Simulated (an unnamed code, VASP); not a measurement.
# ZnSe (Stilleite) in two plane-wave programs

Aim: how closely do two programs agree when they are given the same cell, functional and k mesh? The cell is taken from a series of runs on this material, whose earlier steps may have relaxed, scaled, displaced or heated it; both programs get it as it stands.

Program: the unnamed code. Level of theory: plane waves, with VASP 6.6.1 beside it; LDA. Results are calculated unless marked as measured.

## (1) Set-up

It takes space group F-43m (No. 216, cubic). Conventional cell: a = 5.677 Å, b = 5.677 Å, c = 5.677 Å, α = 90.00°, β = 90.00°, γ = 90.00°. Nearest to Zn lie 4 Se at 2.46 Å. Nearest to Se lie 4 Zn at 2.46 Å. Farther neighbours and most contacts between anions are not listed.

## (2) the unnamed code: single point, LDA

The unnamed code runs on its PAW soft_1 files.

With cell and atoms fixed, the geometry can't cause a difference; cores, projectors, grids and the points listed under the comparison can.

input.yaml

```yaml
crystal:
  lattice:
    - [0.0, 2.8382711592, 2.8382711592]
    - [2.8382711592, 0.0, 2.8382711592]
    - [2.8382711592, 2.8382711592, 0.0]
  atoms:
    - { symbol: Zn, position: [0.0, 0.0, 0.0] }
    - { symbol: Se, position: [0.75, 0.75, 0.75] }
kpoints:
  mp_grid: { grid: [12, 12, 12] }
hamiltonian:
  xc: lda
  pseudopotentials: { kind: paw, paw: { folder: soft_1 }, xc_functional: pbe }
scf:
  occupations: { method: gaussian, width: 0.02 }
output:
  forces: true
  stress: true
  eigenvalues: true
```

Run with:

```sh
$ dft run input.yaml --threads 4 --pin off --max-ram 10240MiB --backend cpu --events-out ev --progress --plain --runs-dir out
```

Numbers of over 12 decimals in the logs are rounded to 6 here.

The program printed:

```text
Engine: dft, x86_64-unknown-linux-gnu
Pseudopotentials: kind: paw
Pseudopotential: Zn, paw, valence charge 12, recommended cutoff 420 eV (normal), soft_1/Zn.paw
Pseudopotential: Se, paw, valence charge 16, recommended cutoff 420 eV (normal), soft_1/Se.paw
Functional definition: SPW92
  exchange = slater_x
  correlation = pw_c
Crystal: 2 atoms, lattice volume = 45.729 Å³
Basis set: ecut = 420 eV, 893 PW (Γ)
Bands: 18, of which v1, the nominal top of the filled ones, is band 14 counted from 1 (13 counted from 0)
Symmetry: 24 space group operations
Space group: F-43m (ITA 216), of the structure as read, at distance tolerance 3.6e-5 Å
k-points: 72 of 1728 (time reversal used)
Non-local potential: Zn, projectors of the file, l = 0: 2, l = 1: 2, l = 2: 3, l = 3: 1
Non-local potential: Se, projectors of the file, l = 0: 2, l = 1: 2, l = 2: 3, l = 3: 1
PAW form: soft (Blöchl's): semilocal exchange-correlation on the pseudo side does not see the compensation charge
PAW frozen core: Zn, regenerated for the run's functional, and the local potential with it (the file was generated under x = pbe(κ = 0.804, μ = 0.219515), c = pbe(β = 0.066725))
PAW frozen core: Se, regenerated for the run's functional, and the local potential with it (the file was generated under x = pbe(κ = 0.804, μ = 0.219515), c = pbe(β = 0.066725))
PAW one-centre angular grid: Zn, 590 points (default); XC on 64 Gauss nodes
PAW one-centre angular grid: Se, 590 points (default); XC on 64 Gauss nodes
Initial density: superposition of atomic densities (chi_scale 0.1, normalization cell, long waves kept (reshape's long-wave potential 0.00 eV rms))
Initial wavefunctions: pseudopotential atomic-orbital guess
Functional: x = slater, c = lda
SCF iter   1: F=—  HF=-8631.190832 eV  |F-HF|=—  |Δ(HF+E_count)|=         —  Δρ=5.90e-2  dr2=1.03e0  ethr=3.10e-3  ⟨swp⟩=6.1  Hψ=7026  notcnv=0
preconditioner: auto → none  [insulator: Δε(μ)=0.947 eV  Ē_g=12.742 eV  σ=0.020 eV  W_gap=1.00  n_scr=14 (ndim 8)  ℏωp=23.3 eV  f_vac=0.064  D(μ)=0.00/eV (n_scr^D=0)  ε∞_Penn≈4.3]
SCF iter   2: F=—  HF=-8630.928630 eV  |F-HF|=—  |Δ(HF+E_count)|=   2.62e-1  Δρ=2.61e-2  dr2=2.00e-1  ethr=3.10e-3  ⟨swp⟩=3.0  Hψ=3002  notcnv=0
SCF iter   3: F=—  HF=-8630.837837 eV  |F-HF|=—  |Δ(HF+E_count)|=   9.08e-2  Δρ=1.13e-2  dr2=3.07e-2  ethr=7.15e-4  ⟨swp⟩=2.1  Hψ=2734  notcnv=0
SCF iter   4: F=—  HF=-8630.829998 eV  |F-HF|=—  |Δ(HF+E_count)|=   7.84e-3  Δρ=2.83e-3  dr2=2.03e-3  ethr=1.10e-4  ⟨swp⟩=2.1  Hψ=2742  notcnv=0
SCF iter   5: F=—  HF=-8630.830198 eV  |F-HF|=—  |Δ(HF+E_count)|=   1.99e-4  Δρ=1.08e-3  dr2=3.42e-4  ethr=7.25e-6  ⟨swp⟩=2.0  Hψ=2232  notcnv=0
SCF iter   6: F=—  HF=-8630.830281 eV  |F-HF|=—  |Δ(HF+E_count)|=   8.32e-5  Δρ=5.87e-5  dr2=1.18e-6  ethr=1.22e-6  ⟨swp⟩=2.4  Hψ=2305  notcnv=0
SCF iter   7: F=—  HF=-8630.830281 eV  |F-HF|=—  |Δ(HF+E_count)|=   1.54e-7  Δρ=2.13e-5  dr2=1.76e-7  ethr=3.57e-10  ⟨swp⟩=6.5  Hψ=7382  notcnv=0
SCF iter   8: F=-8630.830281 eV  HF=-8630.830281 eV  |F-HF|=7.02e-9  |Δ(HF+E_count)|=   6.53e-8  Δρ=6.69e-6  dr2=1.06e-8  ethr=3.57e-10  ⟨swp⟩=4.6  Hψ=4453  notcnv=0
SCF 1 converged in 8 iterations: F = -8630.830281 eV  dr2 = 1.06e-8
  greatest PAW one-centre occupation: 1.000 electrons in one spin orbital (limit 2), on the Se atom at site 1 (counted from 0), in its partial waves of l = 2
SCF converged after 8 iterations
Free energy (F): -8630.830281 eV
Harris-Foulkes:  -8630.830281 eV  (|F-HF|=7.02e-9)
Internal energy: -8630.830281 eV  (E = F + TS)
E sigma→0 (E₀):  -8630.830281 eV
Fermi energy:    6.657786 eV
--- Per-component energies (eV) ---
  E_band       = -402.266587
  E_kinetic    = 258.914852
  E_local      = -4856.599928  (includes V_loc(G=0)·N_el)
  E_nonlocal   = 472.099373
  E_hartree    = 2241.214500
  E_xc         = -162.269855
  E_vxc        = -141.904875  (∫ρ·V_xc dr)
  E_paw        = -3871.306538  (= ΣΔE_a)
  E_vpaw       = -617.209216  (= ΣTr[D̂ρ^β])
  E_aug_tail   = -0.000673  (compensation charges beyond the density's cutoff)
  E_ewald      = -2716.656515
  E_core_change = 3.774503  (= ΣΔE_core)
  E_smearing   = -0.000000  (= −TS)
  E_closure    = 0.000000  (closes the sum)
  Σ components = -8630.830281   (vs F -8630.830281, Δ=0.00e0)
--- Forces (eV/Å), atoms counted from 1 ---
  atom   1  Zn    -0.00000000     0.00000000     0.00000000
  atom   2  Se     0.00000000    -0.00000000    -0.00000000
  max |Σ_I F_I| component: 2.43e-16 eV/Å
--- Stress (GPa, compression-positive) ---
       -3.659449       0.000000       0.000000
        0.000000      -3.659449       0.000000
       -0.000000       0.000000      -3.659449
  P = ⅓ Tr σ = -3.6594 GPa (-36.594 kbar)
--- Band table (eV; the first three rows and the last of 72) ---
  k-point 0: bands = [... 10 lower, -0.1323, 6.1523, 6.1523, 6.1523, 7.1628, 11.8679, 11.8679, 11.8679]
  k-point 1: bands = [... 10 lower, -0.1331, 5.3511, 6.0811, 6.0811, 7.8275, 11.7826, 11.9891, 11.9891]
  k-point 2: bands = [... 10 lower, -0.1341, 4.1831, 5.8993, 5.8993, 8.4918, 11.8819, 12.2684, 12.2684]
  k-point 71: bands = [... 10 lower, 0.1644, 1.4255, 3.3731, 3.4777, 11.4981, 11.5677, 12.9478, 13.7179]
```

It took 2.1 s on 4 threads of Intel Xeon at 2.70GHz, shared host; peak memory 0.42 GiB.

The run ends at a pressure of -3.66 GPa.

## (3) VASP: single point, LDA

The same cell, functional (in two slightly different forms), mesh and smearing now go to VASP, with its own data sets.

Lines of VASP's logs that name or quote its potential files are left out.

INCAR

```
SYSTEM = ZnSe
PREC = Accurate
ENCUT = 500
EDIFF = 1E-06
NELM = 120
ISMEAR = 0
SIGMA = 0.02
LREAL = .FALSE.
ALGO = Normal
GGA = PW92
NBANDS = 15
LORBIT = 11
LWAVE = .FALSE.
LCHARG = .FALSE.
ISIF = 2
LASPH = .TRUE.
GGA_COMPAT = .FALSE.
EFERMI = MIDGAP
```

POSCAR

```
ZnSe
1.0
    0.0000000000      2.8382711592      2.8382711592
    2.8382711592      0.0000000000      2.8382711592
    2.8382711592      2.8382711592      0.0000000000
Zn Se
1 1
Direct
    0.0000000000      0.0000000000      0.0000000000
    0.7500000000      0.7500000000      0.7500000000
```

KPOINTS

```
Automatic mesh
0
Gamma
12 12 12
0 0 0
```

PAW data sets: Zn and Se (LDA family, release 64).

Run with:

```sh
$ mpirun -np 1 vasp_std
```

The program printed:

```text
[banner, memory and clock lines left out]
running    1 mpi-ranks, on    1 nodes
 distrk:  each k-point on    1 cores,    1 groups
 distr:  one band on    1 cores,    1 groups

 POSCAR found type information on POSCAR ZnSe
 POSCAR found :  2 types and       2 ions
|                                                                             |
|               ----> ADVICE to this user running VASP <----                  |
|                                                                             |
|     You enforced a specific xc type in the INCAR file but a different       |
|     [... a line on the potential file left out ...]
|     I HOPE YOU KNOW WHAT YOU ARE DOING!                                     |
|                                                                             |

 LDA part: xc-table for (Slater(with rela. corr.)+PW92), standard interpolation
 POSCAR, INCAR and KPOINTS ok, starting setup
 FFT: planning ... GRIDC
 FFT: planning ... GRID_SOFT
 FFT: planning ... GRID
 WAVECAR not read
 entering main loop
       N       E                     dE             d eps       ncg     rms          rms(c)
DAV:   1     0.852505735163E+02    0.85251E+02   -0.87941E+03  2160   0.134E+03
DAV:   2    -0.209881033243E+01   -0.87349E+02   -0.82237E+02  2377   0.254E+02
DAV:   3    -0.760054516039E+01   -0.55017E+01   -0.54793E+01  2587   0.634E+01
DAV:   4    -0.764918900778E+01   -0.48644E-01   -0.48637E-01  2510   0.649E+00
DAV:   5    -0.764944817274E+01   -0.25916E-03   -0.25916E-03  2846   0.424E-01    0.473E+00
DAV:   6    -0.737184326673E+01    0.27760E+00   -0.58359E-01  3125   0.259E+01    0.361E+00
DAV:   7    -0.734740676174E+01    0.24437E-01   -0.15019E-01  2531   0.387E+00    0.150E+00
DAV:   8    -0.734320764258E+01    0.41991E-02   -0.32433E-03  3152   0.716E-01    0.402E-01
DAV:   9    -0.734267516181E+01    0.53248E-03   -0.89220E-04  2559   0.245E-01    0.590E-02
DAV:  10    -0.734269069321E+01   -0.15531E-04   -0.82949E-05  2573   0.884E-02    0.152E-02
DAV:  11    -0.734268753009E+01    0.31631E-05   -0.86899E-06  3301   0.504E-02    0.371E-03
DAV:  12    -0.734268761466E+01   -0.84572E-07   -0.15900E-06  2006   0.911E-03
   1 F= -.73426876E+01 E0= -.73426876E+01  d E =0.000000E+00
```

OUTCAR, selected parts (step 3):

```text
ion  position               nearest neighbor table
   1  0.000  0.000  0.000-   2 2.46   2 2.46   2 2.46   2 2.46
   2  0.750  0.750  0.750-   1 2.46   1 2.46   1 2.46   1 2.46

  LATTYP: Found a face centered cubic cell.
 ALAT       =     5.6765423184

 Subroutine GETGRP returns: Found 24 space group operations
 (whereof 24 operations were pure point group operations)

The static configuration has the point symmetry T_d .

 Found     72 irreducible k-points:

   k-points           NKPTS =     72   k-points in BZ     NKDIM =     72   number of bands    NBANDS=     15

   dimension x,y,z NGX =    30 NGY =   30 NGZ =   30
   dimension x,y,z NGXF=    60 NGYF=   60 NGZF=   60

   ENCUT  =  500.0 eV  36.75 Ry    6.06 a.u.   7.32  7.32  7.32*2*pi/ulx,y,z

   NELECT =      18.0000    total number of electrons

 k-points in reciprocal lattice and weights: Automatic mesh
   0.00000000  0.00000000  0.00000000       0.001
   0.08333333  0.00000000  0.00000000       0.005
   0.16666667  0.00000000  0.00000000       0.005
   0.25000000  0.00000000  0.00000000       0.005
   0.33333333  0.00000000  0.00000000       0.005
   0.41666667  0.00000000  0.00000000       0.005
   0.50000000  0.00000000  0.00000000       0.002
   0.08333333  0.08333333  0.00000000       0.003
   0.16666667  0.08333333  0.00000000       0.014
[...]
-0.33333333  0.50000000  0.16666667       0.007
  -0.25000000  0.50000000  0.25000000       0.003

 average (electrostatic) potential at core
       1 -38.2392       2 -62.2195

 E-fermi :   1.9938

 k-point     1 :       0.0000    0.0000    0.0000
  band No.  band energies     occupation
    ...
      5      -4.8397      2.00000
      6      -4.8397      2.00000
      7       1.4686      2.00000
      8       1.4686      2.00000
      9       1.4686      2.00000
     10       2.5189      0.00000
     11       7.1756      0.00000
     12       7.1756      0.00000
     13       7.1756      0.00000
     14      11.0961      0.00000
    ...

 k-point     2 :       0.0833    0.0000    0.0000
  band No.  band energies     occupation
    ...
      5      -4.8405      2.00000
      6      -4.8405      2.00000
      7       0.6741      2.00000
      8       1.3973      2.00000
      9       1.3973      2.00000
     10       3.1762      0.00000
     11       7.0944      0.00000
     12       7.2971      0.00000
     13       7.2971      0.00000
     14      11.5607      0.00000
    ...

 k-point     3 :       0.1667    0.0000    0.0000
  band No.  band energies     occupation
    ...
      5      -4.8415      2.00000
      6      -4.8415      2.00000
      7      -0.4953      2.00000
      8       1.2153      2.00000
      9       1.2153      2.00000
     10       3.8376      0.00000
     11       7.2028      0.00000
     12       7.5768      0.00000
     13       7.5768      0.00000
     14      11.8764      0.00000
    ...

  Total       -0.9709667     -0.9709667     -0.9709667      0.0000000     -0.0000000     -0.0000000
  in kB      -34.0191349    -34.0191349    -34.0191349      0.0000000     -0.0000000     -0.0000000
  external PRESSURE =     -34.0191349 kB  Pullay stress =       0.0000000 kB

  energy-cutoff  :      500.00
  volume of cell :       45.73
      direct lattice vectors                 reciprocal lattice vectors
     0.000000000  2.838271159  2.838271159    -0.176163577  0.176163577  0.176163577
     2.838271159  0.000000000  2.838271159     0.176163577 -0.176163577  0.176163577
     2.838271159  2.838271159  0.000000000     0.176163577  0.176163577 -0.176163577

 POSITION                                       TOTAL-FORCE (eV/Angst)
 -----------------------------------------------------------------------------------
      0.00000      0.00000      0.00000        -0.000000     -0.000000      0.000000
      4.25741      4.25741      4.25741         0.000000      0.000000     -0.000000
 -----------------------------------------------------------------------------------
    total drift:                                0.000001      0.000001      0.000001

  FREE ENERGIE OF THE ION-ELECTRON SYSTEM (eV)
  ---------------------------------------------------
  free  energy   TOTEN  =        -7.3426876147 eV

  energy  without entropy=       -7.3426876147  energy(sigma->0) =       -7.34268761

 total charge
# of ion       s       p       d       tot
------------------------------------------
    1        0.546   0.450   9.784  10.779
    2        1.443   2.408   0.030   3.880
--------------------------------------------------
tot          1.988   2.858   9.813  14.660

[... 3 further parts left out ...]
```

The run ends at a pressure of -3.40 GPa.

## (4) Differences

Known differences besides the potentials themselves: the data sets hold 28 valence electrons in the unnamed code (on its PAW soft_1 files) and 18 in VASP; the cutoff is 420 eV in the unnamed code and 500 eV in VASP; VASP's log shows a relativistic correction to its local exchange, the unnamed code's none. Total energies have different zeros and are not compared.

Compared:

| quantity | unnamed code | VASP | difference |
| --- | --- | --- | --- |
| pressure (GPa) | -3.66 | -3.40 | -0.26 |
| gap on the k mesh (eV) | 1.010 | 1.050 | -0.040 |

A gap on the mesh is an upper bound, since the band edges may lie between its points.

## (5) Summary of results

```
difference in gap on the k mesh (single point, LDA) : -0.040 eV
```

What this shows: The difference in gap on the k mesh is -0.040 eV (single point, LDA), within the 0.08 eV picked in this series as the mark of a large difference. The data sets hold unlike numbers of valence electrons (28 in the unnamed code and 18 in VASP), so part of the differences may come from the potentials. Such differences can come from data sets, numerical settings and the points named under the comparisons, not from the functional's error against experiment.

[Lines on the potential files, build, host, timing and source positions are cut from VASP's logs without a mark.]

[Logs are printed without paths, hosts, clocks, repeated set-up lines and the standing remarks that a program may print on its own settings, such as how far it seeks lower states.]

[Hosts, paths, dates, database ids (printed as entryN), source tags and the programs' standing remarks are cut or masked in the printed files.]

[VASP runs that did not converge can be left out without a line of their own.]
